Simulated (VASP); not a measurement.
# LaTl (Pm-3m) in VASP: single point with PBEsol

Aim: the single point of LaTl with PBEsol.

All numbers are computed with VASP 6.6.1; they aren't measurements. Logs are shortened: lines on timing, memory, paths and dates and some standing lists are left out, and cuts for length are marked.

**1. The structure**

The structure is cubic, space group Pm-3m (No. 221). The conventional cell has a = 3.936 Å, b = 3.936 Å, c = 3.936 Å, α = 90.00°, β = 90.00°, γ = 90.00°. La (site symmetry m-3m) is surrounded by 8 Tl at 3.41 Å. Tl (site symmetry m-3m) is surrounded by 8 La at 3.41 Å.

**2. Single point, PBEsol**

The input, INCAR:

```
SYSTEM = LaTl
  PREC = Accurate
  ENCUT = 520
  EDIFF = 1E-7
  ISMEAR = 1
  SIGMA = 0.1
  LREAL = .FALSE.
  LASPH = .TRUE.
  NELM = 60
  ALGO = Normal
  ISIF = 2
  LWAVE = .FALSE.
  LCHARG = .FALSE.
  GGA = PS
  NBANDS = 19
```

The input, KPOINTS:

```
Automatic mesh
0
G
  6 6 6
  0 0 0
```

The input, POSCAR:

```
LaTl
1.0
    3.9360000000      0.0000000000      0.0000000000
    0.0000000000      3.9360000000      0.0000000000
    0.0000000000      0.0000000000      3.9360000000
La Tl
1 1
Direct
    0.0000000000      0.0000000000      0.0000000000
    0.5000000000      0.5000000000      0.5000000000
```

Potentials or basis: VASP PAW PBE potentials, release 64 (La, Tl_d).

Run with:

```console
$ cat potpaw_PBE.64/La/POTCAR potpaw_PBE.64/Tl_d/POTCAR > POTCAR
$ mpirun -np 1 vasp_std > vasp.out
```

OUTCAR:

```text
SYSTEM = LaTl
   PREC = Accurate
   ENCUT = 520
   EDIFF = 1E-7
   ISMEAR = 1
   LREAL = .FALSE.
   LASPH = .TRUE.
   NELM = 60
   ISIF = 2
   GGA = PS

 ion  position               nearest neighbor table
   1  0.000  0.000  0.000-   2 3.41   2 3.41   2 3.41   2 3.41   2 3.41   2 3.41   2 3.41   2 3.41

   2  0.500  0.500  0.500-   1 3.41   1 3.41   1 3.41   1 3.41   1 3.41   1 3.41   1 3.41   1 3.41

  LATTYP: Found a simple cubic cell.
 ALAT       =     3.9360000000

  Lattice vectors:

 A1 = (   3.9360000000,   0.0000000000,   0.0000000000)
 A2 = (   0.0000000000,   3.9360000000,   0.0000000000)
 A3 = (   0.0000000000,   0.0000000000,   3.9360000000)

Analysis of symmetry for initial positions (statically):
=====================================================================
 Subroutine PRICEL returns:
 Original cell was already a primitive cell.

 Routine SETGRP: Setting up the symmetry group for a
 simple cubic supercell.

 Subroutine GETGRP returns: Found 48 space group operations
 (whereof 48 operations were pure point group operations)
 out of a pool of 48 trial point group operations.

The static configuration has the point symmetry O_h .

Analysis of symmetry for dynamics (positions and initial velocities):
=====================================================================
 Subroutine PRICEL returns:
 Original cell was already a primitive cell.

 Routine SETGRP: Setting up the symmetry group for a
 simple cubic supercell.

 Subroutine GETGRP returns: Found 48 space group operations
 (whereof 48 operations were pure point group operations)
 out of a pool of 48 trial point group operations.

The dynamic configuration has the point symmetry O_h .

 Subroutine INISYM returns: Found 48 space group operations
 (whereof 48 operations are pure point group operations),
 and found     1 'primitive' translations

----------------------------------------------------------------------------------------

                                     Primitive cell

  volume of cell :      60.9769

  direct lattice vectors                    reciprocal lattice vectors
     3.936000000  0.000000000  0.000000000     0.254065041  0.000000000  0.000000000
     0.000000000  3.936000000  0.000000000     0.000000000  0.254065041  0.000000000
     0.000000000  0.000000000  3.936000000     0.000000000  0.000000000  0.254065041

  length of vectors
     3.936000000  3.936000000  3.936000000     0.254065041  0.254065041  0.254065041

  position of ions in fractional coordinates (direct lattice)
     0.000000000  0.000000000  0.000000000
     0.500000000  0.500000000  0.500000000

  ion indices of the primitive-cell ions
   primitive index   ion index
                 1           1
                 2           2

----------------------------------------------------------------------------------------

 KPOINTS: Automatic mesh

Automatic generation of k-mesh.
 Grid dimensions read from file:
 generate k-points for:    6    6    6

 Generating k-lattice:

  Cartesian coordinates                     Fractional coordinates (reciprocal lattice)
     0.042344173  0.000000000  0.000000000     0.166666667  0.000000000  0.000000000
     0.000000000  0.042344173  0.000000000     0.000000000  0.166666667  0.000000000
     0.000000000  0.000000000  0.042344173     0.000000000  0.000000000  0.166666667

  Length of vectors
     0.042344173  0.042344173  0.042344173

  Shift w.r.t. Gamma in fractional coordinates (k-lattice)
     0.000000000  0.000000000  0.000000000

 Subroutine IBZKPT returns following result:
 ===========================================

 Found     20 irreducible k-points:

 Following reciprocal coordinates:
            Coordinates               Weight
  0.000000  0.000000  0.000000      1.000000
  0.166667  0.000000  0.000000      6.000000
  0.333333  0.000000  0.000000      6.000000
  0.500000  0.000000  0.000000      3.000000
  0.166667  0.166667  0.000000     12.000000
  0.333333  0.166667  0.000000     24.000000
[... 12 lines left out ...]
  0.500000  0.500000  0.333333      6.000000
  0.500000  0.500000  0.500000      1.000000
   k-points           NKPTS =     20   k-points in BZ     NKDIM =     20   number of bands    NBANDS=     19
   number of dos      NEDOS =    301   number of ions     NIONS =      2
   total plane-waves  NPLWV =  27000
   dimension x,y,z NGX =    30 NGY =   30 NGZ =   30
   dimension x,y,z NGXF=    60 NGYF=   60 NGZF=   60
   ions per type =               1   1
   NGX,Y,Z   is equivalent  to a cutoff of  12.67, 12.67, 12.67 a.u.
   NGXF,Y,Z  is equivalent  to a cutoff of  25.34, 25.34, 25.34 a.u.
 SYSTEM =  LaTl
   PREC   = accura    normal or accurate (medium, high low for compatibility)
   ISTART =      0    job   : 0-new  1-cont  2-samecut
   ICHARG =      2    charge: 1-file 2-atom 10-const
   ISPIN  =      1    spin polarized calculation?
   LNONCOLLINEAR =      F non collinear calculations
   LSORBIT =      F    spin-orbit coupling
   LASPH  =      T    aspherical Exc in radial PAW
   ENCUT  =  520.0 eV  38.22 Ry    6.18 a.u.   7.32  7.32  7.32*2*pi/ulx,y,z
   NELM   =     60;   NELMIN=  2; NELMDL= -5     # of ELM steps
   EDIFF  = 0.1E-06   stopping-criterion for ELM
   LREAL  =      F    real-space projection
   EDIFFG = 0.1E-05   stopping-criterion for IOM
   NSW    =      0    number of steps for IOM
   IBRION =     -1    ionic relax: 0-MD 1-quasi-New 2-CG
   NFREE  =      0    steps in history (QN), initial steepest desc. (CG)
   ISIF   =      2    stress and relaxation
   ISYM   =      2    0-nonsym 1-usesym 2-fastsym
   POTIM  = 0.5000    time-step for ionic-motion
   TEBEG  =    0.0;   TEEND  =   0.0 temperature during run
   PSTRESS=    0.0 pullay stress
   NELECT =      24.0000    total number of electrons
   NUPDOWN=      -1.0000    fix difference up-down
   EMIN   =  10.00;   EMAX   =-10.00  energy-range for DOS
   EFERMI =   0.00;   METHOD = LEGACY
   ISMEAR =     1;   SIGMA  =   0.10  broadening in eV -4-tet -1-fermi 0-gaus
   EFERMI_NEDOS =   21; number of points for ismear=-14 and -15
   IALGO  =     38    algorithm
   IMIX   =      4    mixing-type and parameters
     AMIX     =   0.40;   BMIX     =  1.00
     AMIX_MAG =   1.60;   BMIX_MAG =  1.00
  volume/ion in A,a.u.               =      30.49       205.75
  Fermi-wavevector in a.u.,A,eV,Ry     =   1.199748  2.267196 19.584172  1.439396
  Thomas-Fermi vector in A             =   2.335603
   LORBIT       =      0    0 simple, 1 ext, 2 COOP (PROOUT), +10 PAW based schemes
   GGA     = PS    functional components
   LHFCALC =     F    Hartree Fock is set to
   AEXX    =    0.0000 exact exchange contribution
   IVDW    =     0    specifies the selected vdW correction
   LEPSILON=     F    determine dielectric tensor
   LRPA    =     F    only Hartree local field effects (RPA)
 non-spin polarized calculation
 Methfessel and Paxton  Order N= 1 SIGMA  =   0.10
  energy-cutoff  :      520.00
  volume of cell :       60.98
 maximum number of plane-waves:      1662
 NGX is ok and might be reduce to    30
   NGX = 15   NGY = 15   NGZ = 15

 number of electron      23.9999999 magnetization

 Free energy of the ion-electron system (eV)
  ---------------------------------------------------
  ext. energy  EPLUGINS =         0.00000000
  ---------------------------------------------------
  free energy    TOTEN  =        -8.88683342 eV

  energy without entropy =       -8.88499276  energy(sigma->0) =       -8.88621986

 E-fermi :   7.9081     XC(G=0): -10.3252

 val. band max:        7.8852318638   @ k =   0.3333   0.1667   0.0000
 cond. band min:       7.9612609288   @ k =   0.1667   0.1667   0.1667
 fundamental gap:      0.0760290650
 Fermi energy:         7.9080910293

 k-point     1 :       0.0000    0.0000    0.0000
  band No.  band energies     occupation
      1     -25.0010      2.00000
      2      -8.4847      2.00000
      3      -8.4847      2.00000
      4      -8.4847      2.00000
      5      -3.4476      2.00000
      6      -3.4476      2.00000
[... 11 lines left out ...]
     18       9.7020     -0.00000
     19       9.8963     -0.00000

 k-point     2 :       0.1667    0.0000    0.0000
  band No.  band energies     occupation
      1     -24.9910      2.00000
      2      -8.6471      2.00000
      3      -8.4781      2.00000
      4      -8.4781      2.00000
      5      -3.4404      2.00000
      6      -3.3894      2.00000
[... 11 lines left out ...]
     18       9.7207     -0.00000
     19       9.8945     -0.00000

 k-point     3 :       0.3333    0.0000    0.0000
  band No.  band energies     occupation
      1     -24.9709      2.00000
      2      -8.9493      2.00000
      3      -8.4648      2.00000
      4      -8.4648      2.00000
      5      -3.4260      2.00000
      6      -3.2929      2.00000
[... 11 lines left out ...]
     18       9.7677     -0.00000
     19       9.8911     -0.00000

 k-point     4 :       0.5000    0.0000    0.0000
  band No.  band energies     occupation
      1     -24.9607      2.00000
      2      -9.0908      2.00000
      3      -8.4582      2.00000
      4      -8.4582      2.00000
      5      -3.4188      2.00000
      6      -3.2897      2.00000
[... 11 lines left out ...]
     18       9.7911     -0.00000
     19       9.8898     -0.00000

 k-point     5 :       0.1667    0.1667    0.0000
  band No.  band energies     occupation
      1     -24.9812      2.00000
      2      -8.6554      2.00000
      3      -8.6079      2.00000
      4      -8.4682      2.00000
      5      -3.4115      2.00000
      6      -3.3591      2.00000
[... 11 lines left out ...]
     18       9.7494     -0.00000
     19       9.8922     -0.00000
[... 246 lines left out ...]
      2      -8.8151      2.00000
      3      -8.8139      2.00000
      4      -8.8139      2.00000
      5      -3.3862      2.00000
      6      -3.3059      2.00000
[... 11 lines left out ...]
     18       9.9644      0.00000
     19       9.9644      0.00000

 k-point    18 :       0.5000    0.3333    0.3333
  band No.  band energies     occupation
      1     -24.9054      2.00000
      2      -8.9383      2.00000
      3      -8.8058      2.00000
      4      -8.7921      2.00000
      5      -3.3697      2.00000
      6      -3.3220      2.00000
[... 11 lines left out ...]
     18       9.9331      0.00000
     19       9.9805      0.00000

 k-point    19 :       0.5000    0.5000    0.3333
  band No.  band energies     occupation
      1     -24.8961      2.00000
      2      -8.9232      2.00000
      3      -8.9232      2.00000
      4      -8.7888      2.00000
      5      -3.3152      2.00000
      6      -3.3061      2.00000
[... 11 lines left out ...]
     18       9.9461      0.00000
     19       9.9655      0.00000

 k-point    20 :       0.5000    0.5000    0.5000
  band No.  band energies     occupation
      1     -24.8867      2.00000
      2      -8.9156      2.00000
      3      -8.9156      2.00000
      4      -8.9156      2.00000
      5      -3.2795      2.00000
      6      -3.2795      2.00000
[... 11 lines left out ...]
     18       9.9551      0.00000
     19       9.9552      0.00000

------------------------ aborting loop because EDIFF is reached ----------------------------------------

  FORCE on cell =-STRESS in cart. coord.  units (eV):
  Direction    XX          YY          ZZ          XY          YZ          ZX
  --------------------------------------------------------------------------------------
  -------------------------------------------------------------------------------------
  Total       -0.3087028     -0.3087028     -0.3087028     -0.0000000     -0.0000000      0.0000000
  in kB       -8.1112157     -8.1112157     -8.1112157     -0.0000000     -0.0000000      0.0000000
  external PRESSURE =      -8.1112157 kB  Pullay stress =       0.0000000 kB

 VOLUME and BASIS-vectors are now :
 -----------------------------------------------------------------------------
  energy-cutoff  :      520.00
  volume of cell :       60.98
      direct lattice vectors                 reciprocal lattice vectors
     3.936000000  0.000000000  0.000000000     0.254065041  0.000000000  0.000000000
     0.000000000  3.936000000  0.000000000     0.000000000  0.254065041  0.000000000
     0.000000000  0.000000000  3.936000000     0.000000000  0.000000000  0.254065041

 POSITION                                       TOTAL-FORCE (eV/Angst)
 -----------------------------------------------------------------------------------
      0.00000      0.00000      0.00000         0.000000      0.000000      0.000000
      1.96800      1.96800      1.96800         0.000000      0.000000      0.000000
 -----------------------------------------------------------------------------------
    total drift:                                0.000000      0.000000      0.000000

  FREE ENERGIE OF THE ION-ELECTRON SYSTEM (eV)
  ---------------------------------------------------
  free  energy   TOTEN  =        -8.8868334157 eV

  energy  without entropy=       -8.8849927613  energy(sigma->0) =       -8.88621986
```

Run time: 30 s. Hardware: 1 thread of Intel Xeon Platinum 8259CL at 2.50GHz (Skylake/Cascade Lake), shared host; peak memory 0.19 GiB.

What came out:

```yaml
Free_energy: -8.8868 eV
Pressure: -0.8 GPa
Band_gap_on_the_k_mesh: none (metal or under the smearing width)
```

Levels at points of the mesh, in eV from the Fermi level:
```tsv
k point	band 8	band 9	band 10	band 11	band 12	band 13	band 14	band 15	band 16	band 17
(0.00, 0.00, 0.00)	-11.21	-11.21	-7.99	-0.26	-0.26	1.50	1.50	1.50	1.79	1.79
(0.50, 0.00, 0.00)	-11.19	-11.12	-6.05	-3.12	-0.03	0.57	0.57	1.62	1.73	1.88
(0.50, 0.50, 0.00)	-11.26	-11.03	-6.30	-0.42	-0.42	0.25	1.55	1.75	1.75	2.09
(0.50, 0.50, 0.50)	-11.02	-11.02	-4.70	-2.43	-2.43	-2.43	1.82	1.82	1.82	2.05
```

Caveat: the PAW data sets were made with another functional, which shifts forces and pressure a little.
